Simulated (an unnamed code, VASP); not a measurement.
# Cross-check of GdZn between VASP and the unnamed code, part 2 of 2

Aim: how closely do two programs agree when they are given the same cell, functional and k mesh? The cell is taken from a series of VASP runs on this material, whose earlier steps may have relaxed, scaled or displaced it; both programs get it as it stands.

VASP 6.6.1 and the unnamed code.

So far: Set-up; the unnamed code: relaxation of cell and atoms, PBE.

**3. VASP: relaxation of cell and atoms, PBE**

Level of this step: PBE, spin-polarised from a ferromagnetic start (one magnetic atom a cell); plane waves and PAW (Gd, Zn) (VASP).

The same cell, functional, mesh and smearing now go to VASP, with its own data sets and cutoff.

Lines of VASP's logs that name or quote its potential files are left out.

The input, INCAR:

```
SYSTEM = GdZn
PREC = Accurate
ENCUT = 450
EDIFF = 1E-06
NELM = 150
ISMEAR = 1
SIGMA = 0.15
LREAL = .FALSE.
ALGO = Normal
GGA = PE
NBANDS = 27
ISPIN = 2
MAGMOM = 7 0
LASPH = .TRUE.
LMAXMIX = 6
AMIX = 0.2
BMIX = 1E-04
AMIX_MAG = 0.8
BMIX_MAG = 1E-04
LORBIT = 11
LWAVE = .FALSE.
LCHARG = .FALSE.
KPAR = 4
IBRION = 2
NSW = 50
ISIF = 3
EDIFFG = -0.006
```

The input, POSCAR:

```
GdZn
1.0
    3.6023209038      0.0000000000      0.0000000000
    0.0000000000      3.6023209038      0.0000000000
    0.0000000000      0.0000000000      3.6023209038
Gd Zn
1 1
Direct
    0.0000000000      0.0000000000      0.0000000000
    0.5000000000      0.5000000000      0.5000000000
```

The input, KPOINTS:

```
Automatic mesh
0
Gamma
12 12 12
0 0 0
```

The projector-augmented-wave data sets are Gd and Zn (PBE family, release 64).

On the command line:

```sh
> mpirun -np 4 vasp_std
```

Numbers of over 12 decimals in the logs are rounded to 6 here.

The log of the run:

```text
[banner, memory and clock lines left out]
running    4 mpi-ranks, on    1 nodes
 distrk:  each k-point on    1 cores,    4 groups
 distr:  one band on    1 cores,    1 groups

 POSCAR found type information on POSCAR GdZn
 POSCAR found :  2 types and       2 ions
 LDA part: xc-table for (Slater+PW92), standard interpolation
 POSCAR, INCAR and KPOINTS ok, starting setup
 FFT: planning ... GRIDC
 FFT: planning ... GRID_SOFT
 FFT: planning ... GRID
 WAVECAR not read
 entering main loop
       N       E                     dE             d eps       ncg     rms          rms(c)
DAV:   1     0.166372463742E+03    0.16637E+03   -0.10352E+04 12302   0.485E+03
DAV:   2     0.149778660422E+02   -0.15139E+03   -0.13003E+03 11214   0.370E+02
DAV:   3    -0.855662728655E+01   -0.23534E+02   -0.22830E+02 12694   0.120E+02
DAV:   4    -0.113395931378E+02   -0.27830E+01   -0.27573E+01 17620   0.300E+01
DAV:   5    -0.114682888762E+02   -0.12870E+00   -0.12852E+00 15827   0.783E+00    0.406E+01
DAV:   6    -0.132765325501E+02   -0.18082E+01   -0.35190E+00 12700   0.570E+01    0.285E+01
DAV:   7    -0.135205248021E+02   -0.24399E+00   -0.66636E-01 15834   0.137E+01    0.311E+01
DAV:   8    -0.135240918896E+02   -0.35671E-02   -0.34028E-02 12986   0.102E+00    0.335E+01
DAV:   9    -0.135256380133E+02   -0.15461E-02   -0.13794E-02 14717   0.132E+00    0.200E+01
DAV:  10    -0.135217781434E+02    0.38599E-02   -0.21444E-02 13859   0.189E+00    0.687E+00
DAV:  11    -0.135231981692E+02   -0.14200E-02   -0.54102E-03 15648   0.699E-01    0.516E+00
DAV:  12    -0.135247371483E+02   -0.15390E-02   -0.54330E-03 12927   0.934E-01    0.197E+00
DAV:  13    -0.135246690148E+02    0.68133E-04   -0.67864E-04 14676   0.307E-01    0.310E-01
DAV:  14    -0.135247148047E+02   -0.45790E-04   -0.80681E-05 14324   0.117E-01    0.349E-01
DAV:  15    -0.135247163937E+02   -0.15890E-05   -0.18772E-05 14298   0.758E-02    0.617E-02
DAV:  16    -0.135247164137E+02   -0.19995E-07   -0.96190E-06 13313   0.324E-02
   1 F= -.13524716E+02 E0= -.13524449E+02  d E =-.135247E+02  mag=     7.4607
 curvature:   0.00 expect dE= 0.000E+00 dE for cont linesearch  0.000E+00
 trial: gam= 0.00000 g(F)=  0.000E+00 g(S)=  0.630E-04 ort = 0.000E+00 (trialstep = 0.100E+01)
 search vector abs. value=  0.630E-04
 bond charge predicted
       N       E                     dE             d eps       ncg     rms          rms(c)
DAV:   1    -0.135283118265E+02   -0.35954E-02   -0.23578E-02 12545   0.275E+00    0.234E+00
DAV:   2    -0.135252114185E+02    0.31004E-02   -0.71322E-03 12101   0.227E+00    0.718E-01
DAV:   3    -0.135249380757E+02    0.27334E-03   -0.60642E-04 16160   0.327E-01    0.597E-01
DAV:   4    -0.135248246796E+02    0.11340E-03   -0.86525E-05 15333   0.183E-01    0.789E-02
DAV:   5    -0.135247552648E+02    0.69415E-04   -0.85455E-05 16812   0.140E-01    0.301E-01
DAV:   6    -0.135247287878E+02    0.26477E-04   -0.38179E-05 14237   0.482E-02    0.305E-01
DAV:   7    -0.135247284014E+02    0.38637E-06   -0.35399E-06 11568   0.109E-02
   2 F= -.13524728E+02 E0= -.13524457E+02  d E =-.119877E-04  mag=     7.4610
 trial-energy change:   -0.000012  1 .order    0.000024   -0.000063    0.000110
 step:   0.6457(harm=  0.3640)  dis= 0.00000  next Energy=   -13.524746 (dE=-0.299E-04)
 bond charge predicted
       N       E                     dE             d eps       ncg     rms          rms(c)
DAV:   1    -0.135252117942E+02   -0.48301E-03   -0.29915E-03 12656   0.979E-01    0.110E+00
DAV:   2    -0.135247727837E+02    0.43901E-03   -0.11435E-03 11801   0.923E-01    0.335E-01
DAV:   3    -0.135247507159E+02    0.22068E-04   -0.82547E-05 15140   0.109E-01    0.191E-01
DAV:   4    -0.135247371049E+02    0.13611E-04   -0.22194E-05 15052   0.946E-02    0.953E-02
DAV:   5    -0.135247347896E+02    0.23153E-05   -0.44605E-06 12655   0.151E-02    0.261E-02
DAV:   6    -0.135247332229E+02    0.15667E-05   -0.19454E-06  8957   0.217E-02    0.161E-02
DAV:   7    -0.135247328796E+02    0.34330E-06   -0.10468E-06  6880   0.106E-02
   3 F= -.13524733E+02 E0= -.13524462E+02  d E =-.164658E-04  mag=     7.4619
 curvature:  -0.15 expect dE=-0.370E-07 dE for cont linesearch -0.370E-07
 trial: gam= 0.00000 g(F)=  0.796E-65 g(S)=  0.253E-06 ort =-0.399E-05 (trialstep = 0.929E+00)
 search vector abs. value=  0.253E-06
 reached required accuracy - stopping structural energy minimisation
```

Hardware: 4 MPI ranks of Intel Xeon 6975P-C (Granite Rapids), shared host.

OUTCAR, selected parts (step 3):

```text
ion  position               nearest neighbor table
   1  0.000  0.000  0.000-   2 3.12   2 3.12   2 3.12   2 3.12   2 3.12   2 3.12   2 3.12   2 3.12

  LATTYP: Found a simple cubic cell.
 ALAT       =     3.6023209038

 Subroutine GETGRP returns: Found 48 space group operations
 (whereof 48 operations were pure point group operations)

The static configuration has the point symmetry O_h .

 Found     84 irreducible k-points:

   k-points           NKPTS =     84   k-points in BZ     NKDIM =     84   number of bands    NBANDS=     27

   dimension x,y,z NGX =    28 NGY =   28 NGZ =   28
   dimension x,y,z NGXF=    56 NGYF=   56 NGZF=   56

   ENCUT  =  450.0 eV  33.07 Ry    5.75 a.u.   6.23  6.23  6.23*2*pi/ulx,y,z

   NELECT =      30.0000    total number of electrons

 k-points in reciprocal lattice and weights: Automatic mesh
   0.00000000  0.00000000  0.00000000       0.001
   0.08333333  0.00000000  0.00000000       0.003
   0.16666667  0.00000000  0.00000000       0.003
   0.25000000  0.00000000  0.00000000       0.003
   0.33333333  0.00000000  0.00000000       0.003
   0.41666667  0.00000000  0.00000000       0.003
   0.50000000  0.00000000  0.00000000       0.002
   0.08333333  0.08333333  0.00000000       0.007
   0.16666667  0.08333333  0.00000000       0.014
[...]
0.50000000  0.50000000  0.41666667       0.003
   0.50000000  0.50000000  0.50000000       0.001

 average (electrostatic) potential at core
       1 -42.8226       2 -36.4294

 E-fermi :   2.9653

 spin component 1
 k-point     1 :       0.0000    0.0000    0.0000
  band No.  band energies     occupation
    ...
     15      -1.7119      1.00000
     16      -1.7119      1.00000
     17      -1.6738      1.00000
     18       2.4876      1.00003
     19       2.4876      1.00003
     20       7.2737      0.00000
     21       7.2737      0.00000
     22       7.2737      0.00000
     23       7.8293      0.00000
     24       7.8293      0.00000
    ...

 k-point     2 :       0.0833    0.0000    0.0000
  band No.  band energies     occupation
    ...
     15      -1.7082      1.00000
     16      -1.7082      1.00000
     17      -1.6732      1.00000
     18       2.5010      1.00005
     19       2.5133      1.00009
     20       6.5980      0.00000
     21       6.5980      0.00000
     22       7.2834      0.00000
     23       7.4134      0.00000
     24       8.5627      0.00000
    ...

 k-point     3 :       0.1667    0.0000    0.0000
  band No.  band energies     occupation
    ...
     15      -1.6980      1.00000
     16      -1.6980      1.00000
     17      -1.6716      1.00000
     18       2.4257      1.00000
     19       2.5857      1.00101
     20       5.8001     -0.00000
     21       5.8001     -0.00000
     22       6.7957      0.00000
     23       7.3102      0.00000
     24       9.5427      0.00000
    ...

 k-point     4 :       0.2500    0.0000    0.0000
  band No.  band energies     occupation
    ...
     15      -1.6834      1.00000
     16      -1.6834      1.00000
     17      -1.6694      1.00000
     18       2.0032      1.00000
     19       2.6907      1.01328
     20       5.1238     -0.00000
     21       5.1238     -0.00000
     22       6.7001      0.00000
     23       7.3475      0.00000
     24      10.5522      0.00000
    ...

 k-point     5 :       0.3333    0.0000    0.0000
  band No.  band energies     occupation
    ...
     15      -1.6680      1.00000
     16      -1.6680      1.00000
     17      -1.6674      1.00000
     18       1.2005      1.00000
     19       2.8039      1.03133
     20       4.6121     -0.00000
     21       4.6121     -0.00000
     22       7.2616      0.00000
     23       7.3856      0.00000
     24      11.4370      0.00000
    ...

 k-point     6 :       0.4167    0.0000    0.0000
  band No.  band energies     occupation
    ...
     15      -1.6558      1.00000
     16      -1.6558      1.00000
     17      -1.5717      1.00000
     18       0.2351      1.00000
     19       2.8928      0.86063
     20       4.2933     -0.00000
     21       4.2933     -0.00000
     22       7.4140      0.00000
     23       8.1503      0.00000
     24      10.9325      0.00000
    ...

  Total        0.0018698      0.0018698      0.0018698      0.0000000     -0.0000000      0.0000000
  in kB        0.0641726      0.0641726      0.0641726      0.0000000     -0.0000000      0.0000000
  external PRESSURE =       0.0641726 kB  Pullay stress =       0.0000000 kB

  energy-cutoff  :      450.00
  volume of cell :       46.68
      direct lattice vectors                 reciprocal lattice vectors
     3.600664830 -0.000000000  0.000000000     0.277726489 -0.000000000  0.000000000
     0.000000000  3.600664830  0.000000000     0.000000000  0.277726489  0.000000000
    -0.000000000 -0.000000000  3.600664830    -0.000000000 -0.000000000  0.277726489

 POSITION                                       TOTAL-FORCE (eV/Angst)
 -----------------------------------------------------------------------------------
      0.00000      0.00000      0.00000        -0.000000      0.000000      0.000000
      1.80033      1.80033      1.80033         0.000000     -0.000000      0.000000
 -----------------------------------------------------------------------------------
    total drift:                               -0.000000      0.000000      0.000000

  FREE ENERGIE OF THE ION-ELECTRON SYSTEM (eV)
  ---------------------------------------------------
  free  energy   TOTEN  =       -13.5247328796 eV

  energy  without entropy=      -13.5239216703  energy(sigma->0) =      -13.52446248

 reached required accuracy - stopping structural energy minimisation

 total charge
# of ion       s       p       d       f       tot
--------------------------------------------------
    1        2.051   5.588   0.561   7.002  15.201
    2        0.683   0.397   9.689   0.000  10.769
--------------------------------------------------
tot          2.734   5.985  10.250   7.002  25.970

 magnetization (x)
# of ion       s       p       d       f       tot
--------------------------------------------------
    1        0.001  -0.066   0.193   6.796   6.923
    2       -0.026   0.021   0.012   0.000   0.007
--------------------------------------------------
tot         -0.025  -0.046   0.205   6.796   6.930

[... 6 further parts left out ...]
```

The cell holds one magnetic atom, so no antiferromagnetic order fits into it. Without U or exact exchange, f electrons of an open shell come out too delocalised.

**4. Differences**

Known differences besides the potentials themselves: both relaxations stop at a tolerance, which leaves soft axes loose, and VASP keeps its plane-wave basis; the cutoff is 420 eV in the unnamed code and 450 eV in VASP; the unnamed code adds a Pulay correction to the stress that steers its cell, VASP none; site moments are counted in spheres of each program's own size. Total energies have different zeros and are not compared.

Both answers:

| quantity | unnamed code | VASP | difference |
| --- | --- | --- | --- |
| volume (Å³) | 46.95 | 46.68 | +0.58 % |
| edge a after relaxation, in the typed setting (Å) | 3.608 | 3.601 | +0.19 % |
| total moment (μB) | 7.46 | 7.46 | 0.00 |
| moment on Gd1 (μB) | 7.13 | 6.92 | +0.21 |

The walks stopped with -0.04 GPa left in the unnamed code and 0.01 GPa in VASP; each walk ends within a tolerance, so the volume difference is uncertain by about these residues over the bulk modulus, most in soft cells.

**5. VASP: relaxation of cell and atoms, r2SCAN**

The relaxed volume is the usual yardstick between codes: its relative difference is about their pressure difference at one cell divided by the bulk modulus. The cell compared in this pair holds 45.86 Å³, against 46.75 Å³ for the pair before.

INCAR: that of step 3 with these lines changed.

```diff
@@ -9,3 +9,4 @@
 ALGO = Normal
-GGA = PE
+METAGGA = R2SCAN
+LASPH = .TRUE.
 NBANDS = 27
@@ -13,3 +14,2 @@
 MAGMOM = 7 0
-LASPH = .TRUE.
 LMAXMIX = 6
```

The input, POSCAR:

```
GdZn
1.0
    3.5794823956      0.0000000000      0.0000000000
    0.0000000000      3.5794823956      0.0000000000
    0.0000000000      0.0000000000      3.5794823956
Gd Zn
1 1
Direct
    0.0000000000      0.0000000000      0.0000000000
    0.5000000000      0.5000000000      0.5000000000
```

KPOINTS is that of step 3.

On the command line:

```sh
> mpirun -np 4 vasp_std
```

The log of the run:

```text
[banner, memory and clock lines left out]
running    4 mpi-ranks, on    1 nodes
[...]
|                                                                             |
|               ----> ADVICE to this user running VASP <----                  |
|                                                                             |
|     You enforced a specific xc type in the INCAR file but a different       |
|     [... a line on the potential file left out ...]
|     I HOPE YOU KNOW WHAT YOU ARE DOING!                                     |
|                                                                             |

 LDA part: xc-table for (None), standard interpolation
 POSCAR, INCAR and KPOINTS ok, starting setup
[...]
entering main loop
       N       E                     dE             d eps       ncg     rms          rms(c)
DAV:   1     0.133007929242E+03    0.13301E+03   -0.10577E+04 12374   0.488E+03
DAV:   2    -0.295379668964E+02   -0.16255E+03   -0.14224E+03 11670   0.400E+02
DAV:   3    -0.526650003970E+02   -0.23127E+02   -0.22534E+02 13290   0.126E+02
DAV:   4    -0.556444488054E+02   -0.29794E+01   -0.29537E+01 17798   0.308E+01
[...]
DAV:  17    -0.506774333516E+02   -0.80106E-05   -0.36358E-06 11241   0.197E-02    0.282E-02
DAV:  18    -0.506774353340E+02   -0.19824E-05   -0.18079E-06  9027   0.123E-02    0.120E-02
DAV:  19    -0.506774358891E+02   -0.55515E-06   -0.60314E-07  6442   0.984E-03
   1 F= -.50677436E+02 E0= -.50677562E+02  d E =-.506774E+02  mag=     7.7432
[... from here on, the cycles between the ionic steps are left out ...]
   2 F= -.50677520E+02 E0= -.50677650E+02  d E =-.840350E-04  mag=     7.7440
   3 F= -.50677526E+02 E0= -.50677657E+02  d E =-.903338E-04  mag=     7.7438
   4 F= -.50677479E+02 E0= -.50677605E+02  d E =-.427925E-04  mag=     7.7436
   5 F= -.50677508E+02 E0= -.50677636E+02  d E =-.723030E-04  mag=     7.7437
[...]
reached required accuracy - stopping structural energy minimisation
```

OUTCAR, selected parts (step 5):

```text
  Total       -0.0088714     -0.0088714     -0.0088714     -0.0000000     -0.0000000     -0.0000000
  in kB       -0.3104758     -0.3104758     -0.3104758     -0.0000000     -0.0000000     -0.0000000
  external PRESSURE =      -0.3104758 kB  Pullay stress =       0.0000000 kB

 POSITION                                       TOTAL-FORCE (eV/Angst)
 -----------------------------------------------------------------------------------
      0.00000      0.00000      0.00000         0.000000      0.000000      0.000000
      1.78866      1.78866      1.78866        -0.000000      0.000000      0.000000
 -----------------------------------------------------------------------------------
    total drift:                               -0.000000      0.000000      0.000000

  FREE ENERGIE OF THE ION-ELECTRON SYSTEM (eV)
  ---------------------------------------------------
  free  energy   TOTEN  =       -50.6775081921 eV

  energy  without entropy=      -50.6778923091  energy(sigma->0) =      -50.67763623

 magnetization (x)
# of ion       s       p       d       f       tot
--------------------------------------------------
    1       -0.002  -0.110   0.244   6.877   7.008
    2       -0.035   0.034   0.016   0.000   0.015
--------------------------------------------------
tot         -0.037  -0.077   0.260   6.877   7.023

[... 2 parts as in an earlier step ...]

[... 2 further parts left out ...]
[key lines of the parts left out:]
E-fermi :   3.0147
```

SCAN-type functionals tend to overstate the moments of itinerant magnets.

**6. The unnamed code: relaxation of cell and atoms, r2SCAN**

The same cell, functional, mesh and smearing now go to the unnamed code, which takes its cutoff from its data sets.

The cell is taken from a series of VASP runs on this material, whose earlier steps may have relaxed, scaled or displaced it; both programs get it as it stands.

The input, input.yaml:

```yaml
crystal:
  lattice:
    - [3.5794823956, 0.0, 0.0]
    - [0.0, 3.5794823956, 0.0]
    - [0.0, 0.0, 3.5794823956]
  atoms:
    - { symbol: Gd, position: [0.0, 0.0, 0.0], spin: 7.0 }
    - { symbol: Zn, position: [0.5, 0.5, 0.5] }
hamiltonian:
  xc: r2scan
  pseudopotentials: { kind: paw }
magnetization:
  spin_polarized: true
kpoints:
  mp_grid: { grid: [12, 12, 12] }
scf:
  occupations: { method: methfessel_paxton, width: 0.15 }
relax:
  f_tol: 0.01
  max_steps: 60
  cell: { stress_tol: 0.05 }
output:
  forces: true
  stress: true
```

On the command line:

```sh
> dft run input.yaml --threads 4 --pin off --max-ram 9216MiB --backend cpu --events-out ev --progress --plain --runs-dir out
```

The log of the run:

```text
[...]
Crystal: 2 atoms, lattice volume = 45.863 Å³
Basis set: ecut = 500 eV, 1189 PW (Γ), exchange–correlation on 108×108×108 points (64 copies of the dense FFT grid, shifted against one another)
Bands: 23, of which v1, the nominal top of the filled ones, is band 15 counted from 1 (14 counted from 0)
Symmetry: 48 space group operations
[...]
-0.000000       0.000392       0.000000
       -0.000000       0.000000       0.000392
  P = ⅓ Tr σ = 0.0004 GPa (0.004 kbar)
--- Relaxed structure (3 steps of the walk, 3 accepted, 1 SCFs on fresh bases) ---
[...]
cell:  # Å, volume = 46.0257 Å³
    - [3.583715, 0, 0]
    - [0, 3.583715, 0.0]
    - [0, 0.0, 3.583715]
  atoms:
    - { symbol: Gd, position: [0, 0, 0] }
    - { symbol: Zn, position: [0.5, 0.5, 0.5] }
[key lines of the parts left out:]
SCF converged after 8 iterations
Magnetization: 7.7595 μB (18.8798 up, 11.1202 down)
Free energy (F): -12672.599383 eV
Fermi energy:    12.280487 eV
```

Wall time 33 s (4 threads of Arm Neoverse V1, shared host); peak memory 0.6 GiB.

**7. Comparison**

What differs besides the data sets and the points named for the pairs above, as far as they apply: VASP keeps PBE cores, the unnamed code makes them for the functional; the cutoff is 500 eV in the unnamed code and 450 eV in VASP. Total energies have different zeros and are not compared.

The two programs side by side:

| quantity | unnamed code | VASP | difference |
| --- | --- | --- | --- |
| volume (Å³) | 46.03 | 45.78 | +0.54 % |
| edge a after relaxation, in the typed setting (Å) | 3.584 | 3.577 | +0.18 % |
| total moment (μB) | 7.76 | 7.74 | +0.02 |
| moment on Gd1 (μB) | 7.31 | 7.01 | +0.30 |

VASP's last cycles still show a density residual of 4e-03, so its state may not be settled. The walks stopped with 0.00 GPa left in the unnamed code and -0.03 GPa in VASP; each walk ends within a tolerance, so the volume difference is uncertain by about these residues over the bulk modulus, most in soft cells.

**8. Results**

- difference in volume (relaxation of cell and atoms, PBE): 0.58 %
- difference in volume (relaxation of cell and atoms, r2SCAN): 0.54 %

What this shows: The difference in volume is 0.58 % (relaxation of cell and atoms, PBE), within the 1.2 % picked in this series as the mark of a large difference, as far as the stopping tolerances let one tell. How closely two codes agree says nothing of how well the functional describes the real material.

[Lines on the potential files, build, host, timing and source positions are cut from VASP's logs without a mark.]

[Logs are printed without paths, hosts, clocks, repeated set-up lines and the standing remarks that a program may print on its own settings, such as how far it seeks lower states.]

[Hosts, paths, dates, database ids (printed as entryN), source tags and the programs' standing remarks are cut or masked in the printed files.]
